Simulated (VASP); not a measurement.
# LaPb3 (Pm-3m) in VASP: a series of runs, part 2 of 2

VASP 6.6.1. Earlier steps stand in the parts before.

### 3 Electric field gradients, PBEsol (28.93 Å³/atom)

INCAR

```
PREC = Accurate
ENCUT = 520
EDIFF = 1E-8
ISMEAR = -1
SIGMA = 0.05
LREAL = F
LASPH = T
NELM = 80
ALGO = Normal
ISIF = 2
LWAVE = F
LCHARG = F
GGA = PS
LEFG = T
NBANDS = 34
```

KPOINTS

```
Automatic mesh
0
Gamma
  7 7 7
```

POSCAR

```
LaPb3
1.0
    4.8730728334      0.0000000000      0.0000000000
    0.0000000000      4.8730728334      0.0000000000
    0.0000000000      0.0000000000      4.8730728334
La Pb
1 3
Direct
    0.0000000000      0.0000000000      0.0000000000
    0.0000000000      0.5000000000      0.5000000000
    0.5000000000      0.0000000000      0.5000000000
    0.5000000000      0.5000000000      0.0000000000
```

Potentials or basis: VASP PAW PBE potentials, release 64 (La, Pb_d).

Run with:

```sh
> cat potpaw_PBE.64/La/POTCAR potpaw_PBE.64/Pb_d/POTCAR > POTCAR
> mpirun -np 1 vasp_std > vasp.out
```

OUTCAR:

```text
PREC = Accurate
   ENCUT = 520
   EDIFF = 1E-8
   ISMEAR = -1
   LREAL = F
   LASPH = T
   NELM = 80
   ISIF = 2
   GGA = PS

 ion  position               nearest neighbor table
   1  0.000  0.000  0.000-   2 3.45   3 3.45   4 3.45   2 3.45   3 3.45   2 3.45   4 3.45   2 3.45
                             3 3.45   4 3.45   3 3.45   4 3.45
   2  0.000  0.500  0.500-   1 3.45   3 3.45   4 3.45   1 3.45   4 3.45   1 3.45   3 3.45   1 3.45
                             3 3.45   4 3.45   4 3.45   3 3.45
   3  0.500  0.000  0.500-   1 3.45   2 3.45   4 3.45   1 3.45   4 3.45   2 3.45   4 3.45   4 3.45
                             1 3.45   2 3.45   1 3.45   2 3.45
   4  0.500  0.500  0.000-   1 3.45   2 3.45   3 3.45   2 3.45   3 3.45   1 3.45   3 3.45   3 3.45
                             1 3.45   2 3.45   2 3.45   1 3.45

  LATTYP: Found a simple cubic cell.
 ALAT       =     4.8730728334

  Lattice vectors:

 A1 = (   4.8730728334,   0.0000000000,   0.0000000000)
 A2 = (   0.0000000000,   4.8730728334,   0.0000000000)
 A3 = (   0.0000000000,   0.0000000000,   4.8730728334)

Analysis of symmetry for initial positions (statically):
=====================================================================
 Subroutine PRICEL returns:
 Original cell was already a primitive cell.

 Routine SETGRP: Setting up the symmetry group for a
 simple cubic supercell.

 Subroutine GETGRP returns: Found 48 space group operations
 (whereof 48 operations were pure point group operations)
[... 906 lines left out ...]
     33      10.3572      0.00000
     34      11.1577      0.00000

------------------------ aborting loop because EDIFF is reached ----------------------------------------

  FORCE on cell =-STRESS in cart. coord.  units (eV):
  Direction    XX          YY          ZZ          XY          YZ          ZX
  --------------------------------------------------------------------------------------
  -------------------------------------------------------------------------------------
  Total        0.1339191      0.1339191      0.1339191     -0.0000000     -0.0000000      0.0000000
  in kB        1.8541484      1.8541484      1.8541484     -0.0000000     -0.0000000      0.0000000
  external PRESSURE =       1.8541484 kB  Pullay stress =       0.0000000 kB

 VOLUME and BASIS-vectors are now :
 -----------------------------------------------------------------------------
  energy-cutoff  :      520.00
  volume of cell :      115.72
      direct lattice vectors                 reciprocal lattice vectors
     4.873072833  0.000000000  0.000000000     0.205209328  0.000000000  0.000000000
     0.000000000  4.873072833  0.000000000     0.000000000  0.205209328  0.000000000
     0.000000000  0.000000000  4.873072833     0.000000000  0.000000000  0.205209328

 POSITION                                       TOTAL-FORCE (eV/Angst)
 -----------------------------------------------------------------------------------
      0.00000      0.00000      0.00000         0.000000      0.000000      0.000000
      0.00000      2.43654      2.43654         0.000000      0.000000      0.000000
      2.43654      0.00000      2.43654         0.000000      0.000000      0.000000
      2.43654      2.43654      0.00000         0.000000      0.000000      0.000000
 -----------------------------------------------------------------------------------
    total drift:                                0.000000      0.000000      0.000000

  FREE ENERGIE OF THE ION-ELECTRON SYSTEM (eV)
  ---------------------------------------------------
  free  energy   TOTEN  =       -19.3100409844 eV

  energy  without entropy=      -19.2984061119  energy(sigma->0) =      -19.30422355

 Electric field gradients (V/A^2)
---------------------------------------------------------------------
 ion       V_xx      V_yy      V_zz      V_xy      V_xz      V_yz
---------------------------------------------------------------------
   1       0.000     0.000    -0.000     0.000    -0.000     0.000
   2     342.733  -171.367  -171.367    -0.000    -0.000     0.000
   3    -171.367   342.733  -171.367    -0.000    -0.000    -0.000
   4    -171.367  -171.367   342.733     0.000    -0.000    -0.000
---------------------------------------------------------------------

 Electric field gradients after diagonalization (V/A^2)
 (convention: |V_zz| > |V_xx| > |V_yy|)
----------------------------------------------------------------------
 ion       V_xx      V_yy      V_zz     asymmetry (V_yy - V_xx)/ V_zz
----------------------------------------------------------------------
   1       0.000     0.000    -0.000       0.013
   2    -171.367  -171.367   342.733       0.000
   3    -171.367  -171.367   342.733       0.000
   4    -171.367  -171.367   342.733       0.000
----------------------------------------------------------------------

           NMR quadrupolar parameters

 Cq : quadrupolar parameter    Cq=e*Q*V_zz/h
 eta: asymmetry parameters     (V_yy - V_xx)/ V_zz
 Q  : nuclear electric quadrupole moment in mb (millibarn)
----------------------------------------------------------------------
 ion       Cq(MHz)       eta       Q (mb)
----------------------------------------------------------------------
   1      -0.000       0.013       1.000
   2       0.829       0.000       1.000
   3       0.829       0.000       1.000
   4       0.829       0.000       1.000
----------------------------------------------------------------------
```

OSZICAR:

```text
N       E                     dE             d eps       ncg     rms          rms(c)
DAV:   1     0.630504617011E+03    0.63050E+03   -0.22959E+04  1400   0.219E+03
DAV:   2     0.852338069045E+02   -0.54527E+03   -0.52639E+03  1360   0.445E+02
DAV:   3    -0.117725634782E+02   -0.97006E+02   -0.94419E+02  1620   0.229E+02
[... 12 lines left out ...]
DAV:  16    -0.193100403121E+02   -0.97091E-06   -0.23105E-05  2328   0.341E-02    0.149E-03
DAV:  17    -0.193100405487E+02   -0.23660E-06   -0.62902E-06  2544   0.118E-02    0.369E-03
DAV:  18    -0.193100405847E+02   -0.35951E-07   -0.59867E-07  1912   0.845E-03    0.253E-03
DAV:  19    -0.193100408905E+02   -0.30584E-06   -0.93585E-07  2408   0.747E-03    0.125E-03
DAV:  20    -0.193100409896E+02   -0.99047E-07   -0.35468E-07  2080   0.276E-03    0.572E-04
DAV:  21    -0.193100409844E+02    0.51978E-08   -0.67295E-08  2000   0.127E-03
   1 F= -.19310041E+02 E0= -.19304224E+02  d E =-.116349E-01
```

stdout:

```text
POSCAR found type information on POSCAR LaPb
 POSCAR found :  2 types and       4 ions
 scaLAPACK will be used
 -----------------------------------------------------------------------------
|                                                                             |
|                                                                             |
|     You enforced a specific xc type in the INCAR file but a different       |
|     I HOPE YOU KNOW WHAT YOU ARE DOING!                                     |
|                                                                             |
 -----------------------------------------------------------------------------

 LDA part: xc-table for (Slater+PW92), standard interpolation
 POSCAR, INCAR and KPOINTS ok, starting setup
 FFT: planning ... GRIDC
 FFT: planning ... GRID_SOFT
 FFT: planning ... GRID
 WAVECAR not read
 entering main loop
ion   1

ion   2

ion   3

ion   4
```

Run time: 92 s. Hardware: 1 thread of Intel Xeon Platinum 8488C (Sapphire Rapids), shared host; peak memory 0.25 GiB.

What came out:

| Property | Result |
| --- | --- |
| Free energy | -19.3100 eV |
| Pressure | 0.2 GPa |
| Band gap on the k mesh | zero (an odd number of electrons rules out a gap without spin polarisation) |
| Largest electric field gradient by atom | La +0.0; Pb +342.7 V/Å² |

Electric field gradients, principal values (V/Å²):
| atom | least | middle | greatest (by size) |
| --- | --- | --- | --- |
| 1 La | 0.000 | 0.000 | 0.000 |
| 2 Pb | -171.367 | -171.367 | 342.733 |
| 3 Pb | -171.367 | -171.367 | 342.733 |
| 4 Pb | -171.367 | -171.367 | 342.733 |

Caveat: without QUAD_EFG the Cq values of the log hold for a quadrupole moment of 1 mb, not for the nuclei; the PAW data sets were made with another functional, which shifts forces and pressure a little; spin-orbit coupling is left out, which moves the levels of the heavy elements.

### 4 Electric field gradients, PBEsol (29.82 Å³/atom)

This run uses another cell than the first one, of 29.82 Å³/atom.

INCAR

```
SYSTEM = LaPb3
  PREC = Accurate
  ENCUT = 520
  EDIFF = 1E-8
  ISMEAR = -1
  SIGMA = 0.05
  LREAL = .False.
  LASPH = .True.
  NELM = 80
  ALGO = Normal
  ISIF = 2
  LWAVE = .False.
  LCHARG = .False.
  GGA = PS
  LEFG = .True.
  NBANDS = 34
```

KPOINTS

```
Automatic mesh
0
Gamma
  7 7 7
  0 0 0
```

POSCAR

```
LaPb3
1.0
    4.9222991231      0.0000000000      0.0000000000
    0.0000000000      4.9222991231      0.0000000000
    0.0000000000      0.0000000000      4.9222991231
La Pb
1 3
Direct
    0.0000000000      0.0000000000      0.0000000000
    0.0000000000      0.5000000000      0.5000000000
    0.5000000000      0.0000000000      0.5000000000
    0.5000000000      0.5000000000      0.0000000000
```

Potentials or basis: VASP PAW PBE potentials, release 64 (La, Pb_d).

Run with:

```sh
> cat potpaw_PBE.64/La/POTCAR potpaw_PBE.64/Pb_d/POTCAR > POTCAR
> mpirun -np 1 vasp_std > vasp.out
```

OUTCAR:

```text
SYSTEM = LaPb3
   PREC = Accurate
   ENCUT = 520
   EDIFF = 1E-8
   ISMEAR = -1
   LREAL = .False.
   LASPH = .True.
   NELM = 80
   ISIF = 2
   GGA = PS

 ion  position               nearest neighbor table
   1  0.000  0.000  0.000-   2 3.48   3 3.48   4 3.48   2 3.48   3 3.48   2 3.48   4 3.48   2 3.48
                             3 3.48   4 3.48   3 3.48   4 3.48
   2  0.000  0.500  0.500-   1 3.48   3 3.48   4 3.48   1 3.48   4 3.48   1 3.48   3 3.48   1 3.48
                             3 3.48   4 3.48   4 3.48   3 3.48
   3  0.500  0.000  0.500-   1 3.48   2 3.48   4 3.48   1 3.48   4 3.48   2 3.48   4 3.48   4 3.48
                             1 3.48   2 3.48   1 3.48   2 3.48
   4  0.500  0.500  0.000-   1 3.48   2 3.48   3 3.48   2 3.48   3 3.48   1 3.48   3 3.48   3 3.48
                             1 3.48   2 3.48   2 3.48   1 3.48

  LATTYP: Found a simple cubic cell.
 ALAT       =     4.9222991231

  Lattice vectors:

 A1 = (   4.9222991231,   0.0000000000,   0.0000000000)
 A2 = (   0.0000000000,   4.9222991231,   0.0000000000)
 A3 = (   0.0000000000,   0.0000000000,   4.9222991231)

Analysis of symmetry for initial positions (statically):
=====================================================================
 Subroutine PRICEL returns:
 Original cell was already a primitive cell.

 Routine SETGRP: Setting up the symmetry group for a
 simple cubic supercell.

 Subroutine GETGRP returns: Found 48 space group operations
 (whereof 48 operations were pure point group operations)
 out of a pool of 48 trial point group operations.

The static configuration has the point symmetry O_h .

Analysis of symmetry for dynamics (positions and initial velocities):
=====================================================================
 Subroutine PRICEL returns:
 Original cell was already a primitive cell.

 Routine SETGRP: Setting up the symmetry group for a
 simple cubic supercell.

 Subroutine GETGRP returns: Found 48 space group operations
 (whereof 48 operations were pure point group operations)
 out of a pool of 48 trial point group operations.

The dynamic configuration has the point symmetry O_h .

 Subroutine INISYM returns: Found 48 space group operations
 (whereof 48 operations are pure point group operations),
 and found     1 'primitive' translations

----------------------------------------------------------------------------------------

                                     Primitive cell

  volume of cell :     119.2625

  direct lattice vectors                    reciprocal lattice vectors
     4.922299123  0.000000000  0.000000000     0.203157097  0.000000000  0.000000000
     0.000000000  4.922299123  0.000000000     0.000000000  0.203157097  0.000000000
     0.000000000  0.000000000  4.922299123     0.000000000  0.000000000  0.203157097

  length of vectors
     4.922299123  4.922299123  4.922299123     0.203157097  0.203157097  0.203157097

  position of ions in fractional coordinates (direct lattice)
     0.000000000  0.000000000  0.000000000
     0.000000000  0.500000000  0.500000000
[... 90 lines left out ...]
   EFERMI =   0.00;   METHOD = LEGACY
   ISMEAR =    -1;   SIGMA  =   0.05  broadening in eV -4-tet -1-fermi 0-gaus
   EFERMI_NEDOS =   21; number of points for ismear=-14 and -15
   IALGO  =     38    algorithm
   IMIX   =      4    mixing-type and parameters
     AMIX     =   0.40;   BMIX     =  1.00
     AMIX_MAG =   1.60;   BMIX_MAG =  1.00
  volume/ion in A,a.u.               =      29.82       201.21
  Fermi-wavevector in a.u.,A,eV,Ry     =   1.249296  2.360828 21.235174  1.560741
  Thomas-Fermi vector in A             =   2.383343
   LORBIT       =      0    0 simple, 1 ext, 2 COOP (PROOUT), +10 PAW based schemes
   GGA     = PS    functional components
   LHFCALC =     F    Hartree Fock is set to
   AEXX    =    0.0000 exact exchange contribution
   IVDW    =     0    specifies the selected vdW correction
   LEPSILON=     F    determine dielectric tensor
   LRPA    =     F    only Hartree local field effects (RPA)
 non-spin polarized calculation
  energy-cutoff  :      520.00
  volume of cell :      119.26
 maximum number of plane-waves:      3225
 NGX is ok and might be reduce to    40
   NGX = 19   NGY = 19   NGZ = 19

 number of electron      52.9999984 magnetization

 Free energy of the ion-electron system (eV)
  ---------------------------------------------------
  ext. energy  EPLUGINS =         0.00000000
  ---------------------------------------------------
  free energy    TOTEN  =       -19.29755236 eV

  energy without entropy =      -19.28561008  energy(sigma->0) =      -19.29158122

 E-fermi :   8.0543     XC(G=0): -10.4776

 val. band max:        8.0032981299   @ k =   0.2857   0.2857   0.1429
 cond. band min:       8.1486140333   @ k =   0.4286   0.0000   0.0000
 fundamental gap:      0.1453159034
 Fermi energy:         8.0543393975

 k-point     1 :       0.0000    0.0000    0.0000
  band No.  band energies     occupation
      1     -24.9680      2.00000
      2      -8.9121      2.00000
      3      -8.9121      2.00000
      4      -8.9121      2.00000
      5      -8.8974      2.00000
      6      -8.7529      2.00000
[... 729 lines left out ...]
     33       9.9193      0.00000
     34      10.7198      0.00000

------------------------ aborting loop because EDIFF is reached ----------------------------------------

  FORCE on cell =-STRESS in cart. coord.  units (eV):
  Direction    XX          YY          ZZ          XY          YZ          ZX
  --------------------------------------------------------------------------------------
  -------------------------------------------------------------------------------------
  Total       -1.0480880     -1.0480880     -1.0480880     -0.0000000     -0.0000000      0.0000000
  in kB      -14.0800548    -14.0800548    -14.0800548     -0.0000000     -0.0000000      0.0000000
  external PRESSURE =     -14.0800548 kB  Pullay stress =       0.0000000 kB

 VOLUME and BASIS-vectors are now :
 -----------------------------------------------------------------------------
  energy-cutoff  :      520.00
  volume of cell :      119.26
      direct lattice vectors                 reciprocal lattice vectors
     4.922299123  0.000000000  0.000000000     0.203157097  0.000000000  0.000000000
     0.000000000  4.922299123  0.000000000     0.000000000  0.203157097  0.000000000
     0.000000000  0.000000000  4.922299123     0.000000000  0.000000000  0.203157097

 POSITION                                       TOTAL-FORCE (eV/Angst)
 -----------------------------------------------------------------------------------
      0.00000      0.00000      0.00000         0.000000      0.000000      0.000000
      0.00000      2.46115      2.46115         0.000000      0.000000      0.000000
      2.46115      0.00000      2.46115         0.000000      0.000000      0.000000
      2.46115      2.46115      0.00000         0.000000      0.000000      0.000000
 -----------------------------------------------------------------------------------
    total drift:                               -0.000000     -0.000000     -0.000000

  FREE ENERGIE OF THE ION-ELECTRON SYSTEM (eV)
  ---------------------------------------------------
  free  energy   TOTEN  =       -19.2975523615 eV

  energy  without entropy=      -19.2856100787  energy(sigma->0) =      -19.29158122

 Electric field gradients (V/A^2)
---------------------------------------------------------------------
 ion       V_xx      V_yy      V_zz      V_xy      V_xz      V_yz
---------------------------------------------------------------------
   1       0.000     0.000    -0.000    -0.000     0.000     0.000
   2     339.866  -169.933  -169.933     0.000    -0.000    -0.000
   3    -169.933   339.866  -169.933     0.000    -0.000     0.000
   4    -169.933  -169.933   339.866     0.000    -0.000     0.000
---------------------------------------------------------------------

 Electric field gradients after diagonalization (V/A^2)
 (convention: |V_zz| > |V_xx| > |V_yy|)
----------------------------------------------------------------------
 ion       V_xx      V_yy      V_zz     asymmetry (V_yy - V_xx)/ V_zz
----------------------------------------------------------------------
   1       0.000     0.000    -0.000       0.043
   2    -169.933  -169.933   339.866       0.000
   3    -169.933  -169.933   339.866       0.000
   4    -169.933  -169.933   339.866       0.000
----------------------------------------------------------------------

           NMR quadrupolar parameters

 Cq : quadrupolar parameter    Cq=e*Q*V_zz/h
 eta: asymmetry parameters     (V_yy - V_xx)/ V_zz
 Q  : nuclear electric quadrupole moment in mb (millibarn)
----------------------------------------------------------------------
 ion       Cq(MHz)       eta       Q (mb)
----------------------------------------------------------------------
   1      -0.000       0.043       1.000
   2       0.822       0.000       1.000
   3       0.822       0.000       1.000
   4       0.822       0.000       1.000
----------------------------------------------------------------------
```

stdout:

```text
POSCAR found type information on POSCAR LaPb
 POSCAR found :  2 types and       4 ions
 scaLAPACK will be used
 -----------------------------------------------------------------------------
|                                                                             |
|                                                                             |
|     You enforced a specific xc type in the INCAR file but a different       |
|     I HOPE YOU KNOW WHAT YOU ARE DOING!                                     |
|                                                                             |
 -----------------------------------------------------------------------------

 LDA part: xc-table for (Slater+PW92), standard interpolation
 POSCAR, INCAR and KPOINTS ok, starting setup
 FFT: planning ... GRIDC
 FFT: planning ... GRID_SOFT
 FFT: planning ... GRID
 WAVECAR not read
 entering main loop
ion   1

ion   2

ion   3

ion   4
```

Run time: 100 s. Hardware: 1 thread of Intel Xeon Platinum 8488C (Sapphire Rapids), shared host; peak memory 0.28 GiB.

What came out:

* Free energy: -19.2976 eV
* Pressure: -1.4 GPa
* Band gap on the k mesh: zero (an odd number of electrons rules out a gap without spin polarisation)
* Largest electric field gradient by atom: La +0.0; Pb +339.9 V/Å²

Electric field gradients, principal values (V/Å²):
| atom | least | middle | greatest (by size) |
| --- | --- | --- | --- |
| 1 La | 0.000 | 0.000 | 0.000 |
| 2 Pb | -169.933 | -169.933 | 339.866 |
| 3 Pb | -169.933 | -169.933 | 339.866 |
| 4 Pb | -169.933 | -169.933 | 339.866 |

Caveat: without QUAD_EFG the Cq values of the log hold for a quadrupole moment of 1 mb, not for the nuclei; the PAW data sets were made with another functional, which shifts forces and pressure a little; spin-orbit coupling is left out, which moves the levels of the heavy elements.
